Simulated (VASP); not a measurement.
# TePd3 in VASP: notebook

Aim: see how the results for TePd3 move with the level of theory and the settings. Levels: LDA, PBEsol. Tasks: single point, relaxation of cell and atoms.

Program: VASP 6.6.1. These are calculated values, not measurements. Logs are shortened: lines on timing, memory, paths and dates and some standing lists are left out, and cuts for length are marked.

### Step 1. The cell of the first run

The typed cell holds 4 atoms: a = 3.443 Å, b = 3.443 Å, c = 5.460 Å, α = 90.00°, β = 90.00°, γ = 90.00°.

### Step 2. Single point, LDA

INCAR reads:

```
SYSTEM = TePd3
ALGO = Normal
EDIFF = 1E-6
ENCUT = 520
GGA = CA
ISIF = 2
ISMEAR = 1
LASPH = .TRUE.
LCHARG = .TRUE.
LELF = .TRUE.
LREAL = .FALSE.
LVHAR = .TRUE.
LWAVE = .FALSE.
NBANDS = 26
NELM = 80
PREC = Accurate
SIGMA = 0.3
```

KPOINTS reads:

```
k-points
0
G
  6 6 4
  0 0 0
```

POSCAR reads:

```
TePd3
1.0
    2.4344903258     -2.4345912032      0.0000000000
    2.4344903258      2.4345912032      0.0000000000
    0.0000000000      0.0000000000      5.4602374899
Te Pd
1 3
Direct
    0.0000000000      0.0000000000      0.0000000000
    0.5000000000      0.5000000000      0.7472875949
    0.0000000000      0.0000000000      0.5000000000
    0.5000000000      0.5000000000      0.2527124051
```

Potentials or basis: VASP PAW LDA potentials, release 64 (Te, Pd).

The run is started by

```bash
$ cat potpaw_LDA.64/Te/POTCAR potpaw_LDA.64/Pd/POTCAR > POTCAR
$ mpirun -np 1 vasp_std > vasp.out
```

OUTCAR:

```text
SYSTEM = TePd3
   EDIFF = 1E-6
   ENCUT = 520
   GGA = CA
   ISIF = 2
   ISMEAR = 1
   LASPH = .TRUE.
   LREAL = .FALSE.
   NELM = 80
   PREC = Accurate

 ion  position               nearest neighbor table
   1  0.000  0.000  0.000-   3 2.73   3 2.73   4 2.80   2 2.80   2 2.80   4 2.80   2 2.80   4 2.80
                             2 2.80   4 2.80
   2  0.500  0.500  0.747-   4 2.70   4 2.76   3 2.78   3 2.78   3 2.78   3 2.78   1 2.80   1 2.80
                             1 2.80   1 2.80
   3  0.000  0.000  0.500-   1 2.73   1 2.73   4 2.78   2 2.78   2 2.78   4 2.78   2 2.78   4 2.78
                             2 2.78   4 2.78
   4  0.500  0.500  0.253-   2 2.70   2 2.76   3 2.78   3 2.78   3 2.78   3 2.78   1 2.80   1 2.80
                             1 2.80   1 2.80

  LATTYP: Found a base centered orthorhombic cell.
 ALAT       =     4.8689806516
 B/A-ratio  =     1.0000414368
 C/A-ratio  =     1.1214333925

  Lattice vectors:

 A1 = (   2.4344903258,  -2.4345912032,   0.0000000000)
 A2 = (   2.4344903258,   2.4345912032,   0.0000000000)
 A3 = (   0.0000000000,   0.0000000000,   5.4602374899)

Analysis of symmetry for initial positions (statically):
=====================================================================
 Subroutine PRICEL returns:
 Original cell was already a primitive cell.

 Routine SETGRP: Setting up the symmetry group for a
 base centered orthorhombic supercell.

 Subroutine GETGRP returns: Found  8 space group operations
 (whereof  8 operations were pure point group operations)
 out of a pool of  8 trial point group operations.

The static configuration has the point symmetry D_2h.

Analysis of symmetry for dynamics (positions and initial velocities):
=====================================================================
 Subroutine PRICEL returns:
 Original cell was already a primitive cell.

 Routine SETGRP: Setting up the symmetry group for a
 base centered orthorhombic supercell.

 Subroutine GETGRP returns: Found  8 space group operations
 (whereof  8 operations were pure point group operations)
 out of a pool of  8 trial point group operations.

The dynamic configuration has the point symmetry D_2h.

 Subroutine INISYM returns: Found  8 space group operations
 (whereof  8 operations are pure point group operations),
 and found     1 'primitive' translations

----------------------------------------------------------------------------------------

                                     Primitive cell

  volume of cell :      64.7255

  direct lattice vectors                    reciprocal lattice vectors
     2.434490326 -2.434591203  0.000000000     0.205381798 -0.205373288  0.000000000
     2.434490326  2.434591203  0.000000000     0.205381798  0.205373288  0.000000000
     0.000000000  0.000000000  5.460237490     0.000000000  0.000000000  0.183142217

  length of vectors
     3.442960568  3.442960568  5.460237490     0.290447707  0.290447707  0.183142217

  position of ions in fractional coordinates (direct lattice)
     0.000000000  0.000000000  0.000000000
     0.500000000  0.500000000  0.747287595
     0.000000000  0.000000000  0.500000000
     0.500000000  0.500000000  0.252712405

  ion indices of the primitive-cell ions
   primitive index   ion index
                 1           1
                 2           2
                 3           3
                 4           4

----------------------------------------------------------------------------------------

 KPOINTS: k-points

Automatic generation of k-mesh.
 Grid dimensions read from file:
 generate k-points for:    6    6    4

 Generating k-lattice:

  Cartesian coordinates                     Fractional coordinates (reciprocal lattice)
     0.034230300 -0.034228881  0.000000000     0.166666667 -0.000000000  0.000000000
     0.034230300  0.034228881  0.000000000    -0.000000000  0.166666667  0.000000000
     0.000000000  0.000000000  0.045785554     0.000000000  0.000000000  0.250000000

  Length of vectors
     0.048407951  0.048407951  0.045785554

  Shift w.r.t. Gamma in fractional coordinates (k-lattice)
     0.000000000  0.000000000  0.000000000

 Subroutine IBZKPT returns following result:
 ===========================================

 Found     39 irreducible k-points:

 Following reciprocal coordinates:
            Coordinates               Weight
  0.000000  0.000000  0.000000      1.000000
  0.166667  0.000000  0.000000      4.000000
  0.333333  0.000000  0.000000      4.000000
  0.500000  0.000000  0.000000      2.000000
  0.166667  0.166667  0.000000      2.000000
  0.333333  0.166667  0.000000      4.000000
[... 16 lines left out ...]
  0.333333  0.333333  0.250000      4.000000
  0.500000  0.333333  0.250000      8.000000
 [... further k-points ...]
   k-points           NKPTS =     39   k-points in BZ     NKDIM =     39   number of bands    NBANDS=     26
   number of dos      NEDOS =    301   number of ions     NIONS =      4
   total plane-waves  NPLWV =  32928
   dimension x,y,z NGX =    28 NGY =   28 NGZ =   42
   dimension x,y,z NGXF=    56 NGYF=   56 NGZF=   84
   ions per type =               1   3
   NGX,Y,Z   is equivalent  to a cutoff of  13.52, 13.52, 12.79 a.u.
   NGXF,Y,Z  is equivalent  to a cutoff of  27.04, 27.04, 25.58 a.u.
 SYSTEM =  TePd3
   PREC   = accura    normal or accurate (medium, high low for compatibility)
   ISTART =      0    job   : 0-new  1-cont  2-samecut
   ICHARG =      2    charge: 1-file 2-atom 10-const
   ISPIN  =      1    spin polarized calculation?
   LNONCOLLINEAR =      F non collinear calculations
   LSORBIT =      F    spin-orbit coupling
   LASPH  =      T    aspherical Exc in radial PAW
   ENCUT  =  520.0 eV  38.22 Ry    6.18 a.u.   6.40  6.40 10.15*2*pi/ulx,y,z
   NELM   =     80;   NELMIN=  2; NELMDL= -5     # of ELM steps
   EDIFF  = 0.1E-05   stopping-criterion for ELM
   LREAL  =      F    real-space projection
   EDIFFG = 0.1E-04   stopping-criterion for IOM
   NSW    =      0    number of steps for IOM
   IBRION =     -1    ionic relax: 0-MD 1-quasi-New 2-CG
   NFREE  =      0    steps in history (QN), initial steepest desc. (CG)
   ISIF   =      2    stress and relaxation
   ISYM   =      2    0-nonsym 1-usesym 2-fastsym
   POTIM  = 0.5000    time-step for ionic-motion
   TEBEG  =    0.0;   TEEND  =   0.0 temperature during run
   PSTRESS=    0.0 pullay stress
   NELECT =      36.0000    total number of electrons
   NUPDOWN=      -1.0000    fix difference up-down
   EMIN   =  10.00;   EMAX   =-10.00  energy-range for DOS
   EFERMI =   0.00;   METHOD = LEGACY
   ISMEAR =     1;   SIGMA  =   0.30  broadening in eV -4-tet -1-fermi 0-gaus
   EFERMI_NEDOS =   21; number of points for ismear=-14 and -15
   IALGO  =     38    algorithm
   IMIX   =      4    mixing-type and parameters
     AMIX     =   0.40;   BMIX     =  1.00
     AMIX_MAG =   1.60;   BMIX_MAG =  1.00
  volume/ion in A,a.u.               =      16.18       109.20
  Fermi-wavevector in a.u.,A,eV,Ry     =   1.346327  2.544189 24.661860  1.812596
  Thomas-Fermi vector in A             =   2.474168
   LORBIT       =      0    0 simple, 1 ext, 2 COOP (PROOUT), +10 PAW based schemes
   GGA     = CA    functional components
   LHFCALC =     F    Hartree Fock is set to
   AEXX    =    0.0000 exact exchange contribution
   IVDW    =     0    specifies the selected vdW correction
   LEPSILON=     F    determine dielectric tensor
   LRPA    =     F    only Hartree local field effects (RPA)
 non-spin polarized calculation
 Methfessel and Paxton  Order N= 1 SIGMA  =   0.30
  energy-cutoff  :      520.00
  volume of cell :       64.73
 maximum number of plane-waves:      1756
 NGX is ok and might be reduce to    28
   NGX = 13   NGY = 13   NGZ = 21

 number of electron      36.0000013 magnetization

 Free energy of the ion-electron system (eV)
  ---------------------------------------------------
  ext. energy  EPLUGINS =         0.00000000
  ---------------------------------------------------
  free energy    TOTEN  =       -23.97321706 eV

  energy without entropy =      -23.96100168  energy(sigma->0) =      -23.96914527

 E-fermi :  10.9390     XC(G=0): -12.9142

 val. band max:       10.9389552395   @ k =   0.0000   0.0000   0.0000
 cond. band min:      10.9390370300   @ k =   0.0000   0.0000   0.0000
 fundamental gap:      0.0000817905
 Fermi energy:        10.9389998060

 k-point     1 :       0.0000    0.0000    0.0000
  band No.  band energies     occupation
      1      -3.2180      2.00000
      2       4.4242      2.00000
      3       5.7475      2.00000
      4       6.0578      2.00000
      5       6.6483      2.00000
      6       6.6487      2.00000
[... 18 lines left out ...]
     25      21.0903      0.00000
     26      21.1442      0.00000

 k-point     2 :       0.1667    0.0000    0.0000
  band No.  band energies     occupation
      1      -2.9614      2.00000
      2       4.7184      2.00000
      3       5.2212      2.00000
      4       6.1326      2.00000
      5       6.4016      2.00000
      6       6.4416      2.00000
[... 18 lines left out ...]
     25      20.3266      0.00000
     26      20.4217      0.00000

 k-point     3 :       0.3333    0.0000    0.0000
  band No.  band energies     occupation
      1      -2.3322      2.00000
      2       3.9909      2.00000
      3       5.4778      2.00000
      4       6.1826      2.00000
      5       6.3762      2.00000
      6       6.4742      2.00000
[... 572 lines left out ...]
 k-point    23 :       0.3333    0.3333    0.2500
  band No.  band energies     occupation
      1      -1.5072      2.00000
      2       4.6191      2.00000
      3       4.6691      2.00000
      4       5.0452      2.00000
      5       6.5238      2.00000
      6       6.8067      2.00000
[... 18 lines left out ...]
     25      19.8169      0.00000
     26      19.9466      0.00000

 k-point    24 :       0.5000    0.3333    0.2500
  band No.  band energies     occupation
      1      -1.1729      2.00000
      2       3.9862      2.00000
      3       4.7369      2.00000
      4       5.0674      2.00000
      5       6.5084      2.00000
      6       7.1236      2.00000
[... 18 lines left out ...]
     25      18.3745      0.00000
     26      20.0566      0.00000

 [... further k-points ...]

------------------------ aborting loop because EDIFF is reached ----------------------------------------

  FORCE on cell =-STRESS in cart. coord.  units (eV):
  Direction    XX          YY          ZZ          XY          YZ          ZX
  --------------------------------------------------------------------------------------
  -------------------------------------------------------------------------------------
  Total        0.1867841      0.1844463      0.1461771     -0.0000000      0.0000000      0.0000000
  in kB        4.6235432      4.5656732      3.6183819     -0.0000000      0.0000000      0.0000000
  external PRESSURE =       4.2691994 kB  Pullay stress =       0.0000000 kB

 VOLUME and BASIS-vectors are now :
 -----------------------------------------------------------------------------
  energy-cutoff  :      520.00
  volume of cell :       64.73
      direct lattice vectors                 reciprocal lattice vectors
     2.434490326 -2.434591203  0.000000000     0.205381798 -0.205373288  0.000000000
     2.434490326  2.434591203  0.000000000     0.205381798  0.205373288  0.000000000
     0.000000000  0.000000000  5.460237490     0.000000000  0.000000000  0.183142217

 POSITION                                       TOTAL-FORCE (eV/Angst)
 -----------------------------------------------------------------------------------
      0.00000      0.00000      0.00000        -0.000000      0.000000      0.000000
      2.43449      0.00000      4.08037         0.000000      0.000000      0.012169
      0.00000      0.00000      2.73012        -0.000000      0.000000      0.000000
      2.43449      0.00000      1.37987        -0.000000      0.000000     -0.012169
 -----------------------------------------------------------------------------------
    total drift:                                0.000000      0.000000      0.000000

  FREE ENERGIE OF THE ION-ELECTRON SYSTEM (eV)
  ---------------------------------------------------
  free  energy   TOTEN  =       -23.9732170616 eV

  energy  without entropy=      -23.9610016827  energy(sigma->0) =      -23.96914527
```

Wall time 1.7 min (1 thread of Intel Xeon 8259CL, shared host); peak memory 0.19 GiB.

Results:

```yaml
Free_energy: -23.9732 eV
Pressure: 0.4 GPa
Largest_force: 0.012 eV/Å
Band_gap_on_the_k_mesh: zero (bands 18 and 19 overlap by 2.41 eV)
```

Forces in eV/Å, atoms in the order of the input:
```
Te   0.000  0.000  0.000
Pd   0.000  0.000  0.012
Pd   0.000  0.000  0.000
Pd   0.000  0.000 -0.012
```

Stress tensor (GPa, compression positive):
```
0.46 0.00 0.00
0.00 0.46 0.00
0.00 0.00 0.36
```

Caveat: so wide a smearing shifts energies and pressures; spin-orbit coupling is left out, which moves the levels of the heavy elements.

### Step 3. Single point, PBEsol

INCAR reads:

```
PREC = Accurate ; ENCUT = 520
EDIFF = 1E-7 ; ISMEAR = 1
SIGMA = 0.3 ; LREAL = F
LASPH = T ; NELM = 80
ALGO = Normal ; ISIF = 2
LWAVE = F ; LCHARG = T
GGA = PS ; LELF = T
LVHAR = T ; NBANDS = 26
```

KPOINTS reads:

```
regular mesh
0
Gamma
  8 8 5
```

POSCAR is that of step 2.

Potentials or basis: VASP PAW PBE potentials, release 64 (Te, Pd).

The run is started by

```bash
$ cat potpaw_PBE.64/Te/POTCAR potpaw_PBE.64/Pd/POTCAR > POTCAR
$ mpirun -np 1 vasp_std > vasp.out
```

Wall time 3 min (1 thread of Intel Xeon 8259CL, shared host); peak memory 0.24 GiB.

The run converged. Its results:

```yaml
Free_energy: -22.1410 eV
Pressure: 4.3 GPa
Largest_force: 0.047 eV/Å
Band_gap_on_the_k_mesh: zero (bands 18 and 19 overlap by 2.29 eV)
```

Forces on the atoms (eV/Å):
```
Te   0.000  0.000  0.000
Pd   0.000  0.000 -0.047
Pd   0.000  0.000  0.000
Pd   0.000  0.000  0.047
```

Stress tensor (GPa, compression positive):
```
3.72 0.00 0.00
0.00 3.71 0.00
0.00 0.00 5.40
```

Levels at points of the mesh, in eV from the Fermi level:
| k point | band 15 | band 16 | band 17 | band 18 | band 19 | band 20 | band 21 | band 22 |
| --- | --- | --- | --- | --- | --- | --- | --- | --- |
| (0.00, 0.00, 0.00) | -1.36 | -1.36 | -0.63 | 0.01 | 0.01 | 0.28 | 4.57 | 6.50 |
| (0.50, 0.00, 0.00) | -1.45 | -1.30 | -0.56 | -0.50 | 0.01 | 2.33 | 2.42 | 4.85 |
| (0.50, 0.50, 0.00) | -1.71 | -1.64 | -1.15 | -0.97 | 0.89 | 1.27 | 5.29 | 5.49 |

Caveat: the cell stands under pressure; so wide a smearing shifts energies and pressures; the PAW data sets were made with another functional, which shifts forces and pressure a little; spin-orbit coupling is left out, which moves the levels of the heavy elements.

### Step 4. Relaxation of cell and atoms, LDA

This run uses another cell than the first one, of 17.60 Å³/atom.

INCAR reads:

```
  ALGO = Normal
  EDIFF = 1E-7
  EDIFFG = -0.02
  ENCUT = 600
  GGA = CA
  IBRION = 2
  ISIF = 3
  ISMEAR = 1
  LASPH = T
  LCHARG = F
  LREAL = F
  LWAVE = F
  NELM = 80
  NSW = 60
  PREC = Accurate
  SIGMA = 0.3
```

KPOINTS reads:

```
k-points
0
Gamma
  6 6 4
```

POSCAR reads:

```
TePd3
1.0
    2.4802630000     -2.4924255400      0.0000000000
    2.4802630000      2.4924255400      0.0000000000
    0.0000000000      0.0000000000      5.6953335900
Te Pd
1 3
Direct
    0.0000000000      0.0000000000      0.0000000000
    0.5000000000      0.5000000000      0.7480899991
    0.0000000000      0.0000000000      0.4999999991
    0.5000000000      0.5000000000      0.2519099992
```

Potentials or basis: VASP PAW LDA potentials, release 64 (Te, Pd).

The run is started by

```bash
$ cat potpaw_LDA.64/Te/POTCAR potpaw_LDA.64/Pd/POTCAR > POTCAR
$ mpirun -np 1 vasp_std > vasp.out
```

It took 11 min on 1 thread of Intel Xeon 8259CL, shared host; peak memory 0.23 GiB.

Results (log left out):

```yaml
Free_energy: -23.9752 eV
Relaxed_volume: 16.22 Å³/atom
Relaxed_cell: a = 3.447 Å, b = 3.447 Å, c = 5.462 Å, α = 90.00°, β = 90.00°, γ = 89.97°
Space_group_after_relaxing_to_0.1_Å: P4/mmm (No. 123)
Energy_gained_by_relaxing: 58.0 meV/atom
Ionic_steps: 9
Pressure_after_relaxing: 0.0 GPa
Largest_force_after_relaxing: 0.011 eV/Å
Band_gap_on_the_k_mesh: zero (bands 18 and 19 overlap by 2.39 eV)
```

Forces in eV/Å, atoms in the order of the input:
```
Te   0.000  0.000  0.000
Pd   0.000  0.000  0.011
Pd   0.000  0.000  0.000
Pd   0.000  0.000 -0.011
```

Stress tensor (GPa, compression positive):
```
-0.04  0.00  0.00
 0.00  0.04  0.00
 0.00  0.00 -0.06
```

Step by step:
| step | energy change (eV) | largest force (eV/Å) | pressure (GPa) | volume (Å³) |
| --- | --- | --- | --- | --- |
| 1 | 0.0000 | 0.0346 | -11.65 | 70.42 |
| 2 | 0.2407 | 0.0554 | 25.25 | 58.15 |
| 3 | -0.2286 | 0.0464 | -0.28 | 64.91 |
| 4 | -0.2287 | 0.0466 | 0.03 | 64.79 |
| 5 | -0.2287 | 0.0467 | 0.33 | 64.68 |
| 6 | -0.2312 | 0.0153 | 0.32 | 64.72 |
| 7 | -0.2320 | 0.0164 | 0.34 | 64.76 |
| 8 | -0.2318 | 0.0028 | -0.56 | 65.11 |
| 9 | -0.2322 | 0.0112 | -0.02 | 64.90 |

Final structure:
```
Te Pd
1.0
     2.43804   -2.43663    0.00000
     2.43804    2.43663    0.00000
     0.00000    0.00000    5.46200
Te Pd
1 3
Direct
  0.00000 0.00000 0.00000
  0.50000 0.50000 0.74730
  0.00000 0.00000 0.50000
  0.50000 0.50000 0.25270
```

Levels at points of the mesh, in eV from the Fermi level:
```
           k point  band 16  band 17  band 18  band 19  band 20  band 21
(0.00, 0.00, 0.00)    -1.34    -0.63     0.00     0.00     0.29     4.53
(0.50, 0.00, 0.00)    -1.30    -0.56    -0.49     0.02     2.30     2.39
(0.50, 0.50, 0.00)    -1.63    -1.15    -0.96     0.91     1.25     5.24
(0.00, 0.00, 0.50)    -1.29    -0.56     1.74     1.75     2.63     3.35
(0.50, 0.00, 0.50)    -0.93    -0.76    -0.65    -0.65     2.37     5.23
(0.50, 0.50, 0.50)    -1.15     0.54     0.79     0.79     1.06     1.06
```

Caveat: so wide a smearing shifts energies and pressures; spin-orbit coupling is left out, which moves the levels of the heavy elements.

### Step 5. Summary

| task | level | potentials or basis | cell | k mesh | cutoff (eV) | gap on the mesh (eV) | pressure (GPa) | largest force (eV/Å) |
| --- | --- | --- | --- | --- | --- | --- | --- | --- |
| single point | LDA | VASP PAW LDA potentials, release 64 (Te, Pd) | a = 3.443, b = 3.443, c = 5.460 Å, 4 atoms, atomic positions A | 6 × 6 × 4 | 520 | none | 0.4 | 0.01 |
| single point | PBEsol | VASP PAW PBE potentials, release 64 (Te, Pd) | a = 3.443, b = 3.443, c = 5.460 Å, 4 atoms, atomic positions A | 8 × 8 × 5 | 520 | none | 4.3 | 0.05 |
| relaxation of cell and atoms | LDA | VASP PAW LDA potentials, release 64 (Te, Pd) | relaxed from a = 3.516, b = 3.516, c = 5.695 Å, angles 90.0, 90.0, 90.3°, 4 atoms, atomic positions B | 6 × 6 × 4 | 600 | none | 0.0 | 0.01 |

Alike in all rows: no spin polarisation; smearing methfessel-paxton 0.3 eV.

Caveats: so wide a smearing shifts energies and pressures; spin-orbit coupling is left out, which moves the levels of the heavy elements; the cell stands under pressure (at least some runs); the PAW data sets were made with another functional, which shifts forces and pressure a little (at least some runs).

Total energies depend on the potentials used, so only differences within one code and one set of settings carry meaning.

The gap in the log of VASP goes by the Fermi energy; the results here count the filled bands.